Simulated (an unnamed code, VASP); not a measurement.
# Cross-check of TiO2 (Anatase) between VASP and the unnamed code, part 2 of 2

Wanted: the spread between two codes on one cell, functional and k mesh. Of the first pair: The structure shown is the end of the unnamed-code relaxation below.

VASP 6.6.1 and the unnamed code.

So far. Step 4 (Differences): The largest component of a force difference here is 18 meV/Å. A gap on the mesh is an upper bound, since the band edges may lie between its points.

**5. The unnamed code: relaxation, PBEsol**

Level of this step: the unnamed code beside VASP: Kohn-Sham DFT, plane waves, PBEsol (unnamed code).

This run makes the geometry at which the two programs are then compared. The cell compared in this pair holds 70.61 Å³, against 69.25 Å³ for the pair before.

The structure compared here is the end of the unnamed-code relaxation.

input.yaml

```yaml
crystal:
  lattice:
    - [-1.9031333772, 1.9031333772, 4.8739623377]
    - [1.9031333772, -1.9031333772, 4.8739623377]
    - [1.9031333772, 1.9031333772, -4.8739623377]
  atoms:
    - { symbol: O, position: [0.2058649559, 0.2058649559, 0.0] }
    - { symbol: O, position: [0.9558649559, 0.4558649559, 0.5] }
    - { symbol: O, position: [0.5441350441, 0.0441350441, 0.5] }
    - { symbol: O, position: [0.7941350441, 0.7941350441, 0.0] }
    - { symbol: Ti, position: [0.0, 0.0, 0.0] }
    - { symbol: Ti, position: [0.75, 0.25, 0.5] }
kpoints:
  mp_grid: { grid: [12, 12, 12] }
hamiltonian:
  xc: pbesol
  pseudopotentials: { kind: paw, paw: { folder: soft_1 }, xc_functional: pbe }
scf:
  occupations: { method: fixed }
output:
  forces: true
  stress: true
  eigenvalues: true
relax:
  adjacent_minimum: "off"
  f_tol: 0.001
  max_steps: 60
  cell: { stress_tol: 0.01, fix: [volume] }
```

Command:

```
$ dft run input.yaml --threads 8 --pin off --max-ram 16384MiB --backend cpu --events-out ev --progress --plain --runs-dir out
```

Numbers of over 12 decimals in the logs are rounded to 6 here.

Log:

```text
[...]
Crystal: 6 atoms, lattice volume = 70.612 Å³
Basis set: ecut = 420 eV, 1365 PW (Γ), FFT grids on a1+a3, a2+a3, a3, exchange–correlation on 54×54×80 points (8 copies of the dense FFT grid, shifted against one another)
Bands: 30, of which v1, the nominal top of the filled ones, is band 24 counted from 1 (23 counted from 0)
Symmetry: 16 space group operations
[...]
- [-1.897719, 1.897719, 4.901815]
    - [1.897719, -1.897719, 4.901815]
    - [1.897719, 1.897719, -4.901815]
  atoms:
    - { symbol: O, position: [0.204485, 0.204485, 0] }
    - { symbol: O, position: [0.954485, 0.454485, 0.500000] }
    - { symbol: O, position: [0.545515, 0.045515, 0.500000] }
    - { symbol: O, position: [0.795515, 0.795515, 0] }
    - { symbol: Ti, position: [-1.7610450397722973e-19, -1.7610450397722976e-19, 0] }
    - { symbol: Ti, position: [0.750000, 0.250000, 0.500000] }
[key lines of the parts left out:]
SCF converged after 6 iterations
Free energy (F): -7199.693777 eV
Fermi energy:    6.640780 eV
P = ⅓ Tr σ = -6.7876 GPa (-67.876 kbar)
```

Wall time 37 s (8 threads of Arm Neoverse N1, shared host); peak memory 0.64 GiB.

**6. VASP: single point, PBEsol, cell relaxed in part, pair 2**

The same cell, functional and mesh now go to VASP, with its own data sets.

INCAR

```
SYSTEM = TiO2
PREC = Accurate
ENCUT = 600
EDIFF = 1E-06
NELM = 120
ISMEAR = 0
SIGMA = 0.01
LREAL = .FALSE.
ALGO = Normal
GGA = PS
NBANDS = 30
LASPH = .TRUE.
LORBIT = 11
LWAVE = .FALSE.
LCHARG = .FALSE.
ISIF = 2
GGA_COMPAT = .FALSE.
EFERMI = MIDGAP
KPAR = 2
```

POSCAR

```
TiO2
1.0
   -1.8977188527      1.8977188527      4.9018145524
    1.8977188527     -1.8977188527      4.9018145524
    1.8977188527      1.8977188527     -4.9018145524
O Ti
4 2
Direct
    0.2044845001      0.2044845001      0.0000000000
    0.9544845001      0.4544845001      0.5000000000
    0.5455154999      0.0455154999      0.5000000000
    0.7955154999      0.7955154999      0.0000000000
    0.0000000000      0.0000000000      0.0000000000
    0.7500000000      0.2500000000      0.5000000000
```

KPOINTS

```
Automatic mesh
0
Gamma
12 12 12
0 0 0
```

PAW data sets: O and Ti_sv (PBE family, release 64).

Command:

```
$ mpirun -np 2 vasp_std
```

Log:

```text
[banner, memory and clock lines left out]
running    2 mpi-ranks, on    1 nodes
[...]
[... a notice as in an earlier step ...]

 LDA part: xc-table for (Slater+PW92), standard interpolation
 POSCAR, INCAR and KPOINTS ok, starting setup
[...]
entering main loop
       N       E                     dE             d eps       ncg     rms          rms(c)
DAV:   1     0.707517546899E+03    0.70752E+03   -0.26747E+04  9780   0.204E+03
DAV:   2     0.509599628814E+02   -0.65656E+03   -0.62473E+03 10520   0.575E+02
DAV:   3    -0.671671364289E+02   -0.11813E+03   -0.11512E+03 14438   0.214E+02
DAV:   4    -0.725849409054E+02   -0.54178E+01   -0.54099E+01 14234   0.479E+01
[...]
DAV:  14    -0.561791018756E+02    0.64276E-05   -0.10404E-04 13514   0.983E-02    0.130E-02
DAV:  15    -0.561791027339E+02   -0.85833E-06   -0.17231E-05 13506   0.371E-02    0.501E-03
DAV:  16    -0.561791026988E+02    0.35131E-07   -0.59978E-07  5634   0.805E-03
   1 F= -.56179103E+02 E0= -.56179103E+02  d E =0.000000E+00
```

From OUTCAR (step 6):

```text
  Total       -2.8124838     -2.8124838     -2.7718667      0.0000000      0.0000000      0.0000000
  in kB      -63.8145916    -63.8145916    -62.8929999      0.0000000      0.0000000      0.0000000
  external PRESSURE =     -63.5073944 kB  Pullay stress =       0.0000000 kB

 POSITION                                       TOTAL-FORCE (eV/Angst)
 -----------------------------------------------------------------------------------
      0.00000      0.00000      2.00469         0.000000      0.000000      0.016729
      0.00000      1.89772      4.45560        -0.000000     -0.000000      0.016729
     -0.00000      1.89772      0.44622         0.000000      0.000000     -0.016729
      0.00000      0.00000      7.79894        -0.000000     -0.000000     -0.016729
      0.00000      0.00000      0.00000         0.000000      0.000000      0.000000
     -0.00000      1.89772      2.45091         0.000000      0.000000      0.000000
 -----------------------------------------------------------------------------------
    total drift:                               -0.000000      0.000000     -0.000000

  FREE ENERGIE OF THE ION-ELECTRON SYSTEM (eV)
  ---------------------------------------------------
  free  energy   TOTEN  =       -56.1791026988 eV

  energy  without entropy=      -56.1791026988  energy(sigma->0) =      -56.17910270

[... 1 part as in an earlier step ...]

[... 2 further parts left out ...]
[key lines of the parts left out:]
E-fermi :   3.9793
```

The run ends at a pressure of -6.35 GPa, with forces up to 0.017 eV/Å.

**7. Differences**

The two programs side by side:

```tsv
quantity	unnamed code	VASP	difference
pressure (GPa)	-6.79	-6.35	-0.44
gap on the k mesh (eV)	2.142	2.118	+0.024
```

The largest component of a force difference here is 17 meV/Å. A gap on the mesh is an upper bound, since the band edges may lie between its points.

**8. The unnamed code: relaxation, PBEsol**

The two programs are compared at the cell with which this relaxation starts, whose forces are those of its first step. The cell compared in this pair holds 62.46 Å³, against 70.61 Å³ for the pair before.

The structure compared here is the start of the unnamed-code relaxation; VASP solves that cell, so the two are compared at the walk's first step.

input.yaml, the sections that differ from step 5:

```yaml
crystal:
  lattice:
    - [-1.8584017346, 1.8584017346, 4.5216391936]
    - [1.8584017346, -1.8584017346, 4.5216391936]
    - [1.8584017346, 1.8584017346, -4.5216391936]
  atoms:
    - { symbol: O, position: [0.2138637395, 0.2138637395, 0.0] }
    - { symbol: O, position: [0.9638637395, 0.4638637395, 0.5] }
    - { symbol: O, position: [0.5361362605, 0.0361362605, 0.5] }
    - { symbol: O, position: [0.7861362605, 0.7861362605, 0.0] }
    - { symbol: Ti, position: [0.0, 0.0, 0.0] }
    - { symbol: Ti, position: [0.75, 0.25, 0.5] }
# kpoints, hamiltonian, scf, output, relax: as in step 5
```

Command:

```
$ dft run input.yaml --threads 8 --pin off --max-ram 16384MiB --backend cpu --events-out ev --progress --plain --runs-dir out
```

Log:

```text
[...]
Crystal: 6 atoms, lattice volume = 62.465 Å³
Basis set: ecut = 420 eV, 1227 PW (Γ), exchange–correlation on 72×72×72 points (8 copies of the dense FFT grid, shifted against one another)
Bands: 30, of which v1, the nominal top of the filled ones, is band 24 counted from 1 (23 counted from 0)
Symmetry: 16 space group operations
[...]
k-points: 163 of 1728
[...]
cell:  # Å, volume = 62.4648 Å³
    - [-1.868451, 1.868451, 4.473131]
    - [1.868451, -1.868451, 4.473131]
    - [1.868451, 1.868451, -4.473131]
  atoms:
    - { symbol: O, position: [0.216516, 0.216516, 0] }
    - { symbol: O, position: [0.966516, 0.466516, 0.500000] }
    - { symbol: O, position: [0.533484, 0.033484, 0.5] }
    - { symbol: O, position: [0.783484, 0.783484, 0] }
    - { symbol: Ti, position: [0, 0, 0] }
    - { symbol: Ti, position: [0.75, 0.250000, 0.5] }
[key lines of the parts left out:]
SCF converged after 6 iterations
Free energy (F): -7199.486296 eV
Fermi energy:    8.421776 eV
P = ⅓ Tr σ = 16.3192 GPa (163.192 kbar)
```

Elapsed: 44 s, on 8 threads of Arm Neoverse N1, shared host; peak memory 0.63 GiB.

**9. VASP: single point, PBEsol, start cell, pair 3**

The same cell, functional and mesh now go to VASP, with its own data sets.

Edit INCAR of step 6 so:

```diff
@@ -2,3 +2,3 @@
 PREC = Accurate
-ENCUT = 600
+ENCUT = 520
 EDIFF = 1E-06
```

POSCAR

```
TiO2
1.0
   -1.8584020000      1.8584020000      4.5216390000
    1.8584020000     -1.8584020000      4.5216390000
    1.8584020000      1.8584020000     -4.5216390000
O Ti
4 2
Direct
    0.2138637118      0.2138637118      0.0000000000
    0.9638637671      0.4638637671      0.5000000000
    0.5361362329      0.0361362329      0.5000000000
    0.7861362882      0.7861362882      0.0000000000
    0.0000000000      0.0000000000      0.0000000000
    0.7500000553      0.2500000553      0.5000000000
```

KPOINTS is that of step 6.

Command:

```
$ mpirun -np 2 vasp_std
```

Log:

```text
[... set-up lines as in an earlier step ...]
 entering main loop
       N       E                     dE             d eps       ncg     rms          rms(c)
DAV:   1     0.678549098930E+03    0.67855E+03   -0.24734E+04  9780   0.190E+03
DAV:   2     0.387196594649E+02   -0.63983E+03   -0.60814E+03 10546   0.556E+02
DAV:   3    -0.662994170771E+02   -0.10502E+03   -0.10275E+03 14774   0.206E+02
DAV:   4    -0.711621743855E+02   -0.48628E+01   -0.48574E+01 13452   0.446E+01
[...]
DAV:  14    -0.559177279774E+02   -0.14091E-05   -0.80490E-05 13364   0.830E-02    0.148E-02
DAV:  15    -0.559177268887E+02    0.10887E-05   -0.18853E-05 12024   0.477E-02    0.642E-03
DAV:  16    -0.559177267609E+02    0.12784E-06   -0.82673E-07  5844   0.107E-02
   1 F= -.55917727E+02 E0= -.55917727E+02  d E =0.000000E+00
```

Hardware: 2 MPI ranks of Intel Xeon Platinum 8488C (Sapphire Rapids), shared host.

Parts of OUTCAR (step 9):

```text
  Total        7.3057345      7.3057345      7.3682846      0.0000000      0.0000000      0.0000000
  in kB      187.3869147    187.3869147    188.9912811      0.0000000      0.0000000      0.0000000
  external PRESSURE =     187.9217035 kB  Pullay stress =       0.0000000 kB

 POSITION                                       TOTAL-FORCE (eV/Angst)
 -----------------------------------------------------------------------------------
      0.00000      0.00000      1.93403         0.000000      0.000000      0.181032
      0.00000      1.85840      4.19485         0.000000      0.000000      0.181032
      0.00000      1.85840      0.32679        -0.000000     -0.000000     -0.181032
      0.00000      0.00000      7.10925        -0.000000     -0.000000     -0.181032
      0.00000      0.00000      0.00000        -0.000000     -0.000000     -0.000000
     -0.00000      1.85840      2.26082        -0.000000     -0.000000     -0.000000
 -----------------------------------------------------------------------------------
    total drift:                               -0.000000     -0.000000     -0.000896

  FREE ENERGIE OF THE ION-ELECTRON SYSTEM (eV)
  ---------------------------------------------------
  free  energy   TOTEN  =       -55.9177267609 eV

  energy  without entropy=      -55.9177267609  energy(sigma->0) =      -55.91772676

[... 1 part as in an earlier step ...]

[... 2 further parts left out ...]
[key lines of the parts left out:]
E-fermi :   5.1851
```

The run ends at a pressure of 18.79 GPa, with forces up to 0.18 eV/Å.

**10. Comparison**

What differs besides the data sets and the points named for the pairs above, as far as they apply: the cutoff is 420 eV in the unnamed code and 520 eV in VASP. Total energies have different zeros and are not compared.

Forces (eV/Å; atoms numbered as in POSCAR):

```tsv
atom	unnamed code x, y, z	VASP x, y, z
O1	0.000, 0.000, 0.151	0.000, 0.000, 0.181
O2	0.000, 0.000, 0.151	0.000, 0.000, 0.181
O3	0.000, 0.000, -0.151	0.000, 0.000, -0.181
O4	0.000, 0.000, -0.151	0.000, 0.000, -0.181
Ti5	0.000, 0.000, 0.000	0.000, 0.000, 0.000
Ti6	0.000, 0.000, 0.000	0.000, 0.000, 0.000
```

The forces differ by 14 meV/Å r.m.s., which is 16.6 % of the r.m.s. force of 0.085 eV/Å (both taken over all components).

**11. Results**

```
difference in gap on the k mesh (single point, PBEsol, cell relaxed in part, pair 1) : 0.025 eV
r.m.s. force difference (single point, PBEsol, cell relaxed in part, pair 1)         : 8.6 meV/Å
difference in gap on the k mesh (single point, PBEsol, cell relaxed in part, pair 2) : 0.024 eV
r.m.s. force difference (single point, PBEsol, cell relaxed in part, pair 2)         : 7.9 meV/Å
r.m.s. force difference (single point, PBEsol, start cell, pair 3)                   : 14 meV/Å
```

The r.m.s. force difference is 14 meV/Å (single point, PBEsol, start cell, pair 3), beyond the 12 meV/Å picked in this series as the mark of a large difference. What causes the difference of the single point, PBEsol, start cell, pair 3 pair stays open here. 5 further pairs of this series are not shown here. How closely two codes agree says nothing of how well the functional describes the real material.

[Lines on the potential files, build, host, timing and source positions are cut from VASP's logs without a mark.]

[Logs are printed without paths, hosts, clocks, repeated set-up lines and the standing remarks that a program may print on its own settings, such as how far it seeks lower states.]

[Hosts, paths, dates, database ids (printed as entryN), source tags and the programs' standing remarks are cut or masked in the printed files.]

[VASP runs that did not converge can be left out without a line of their own.]
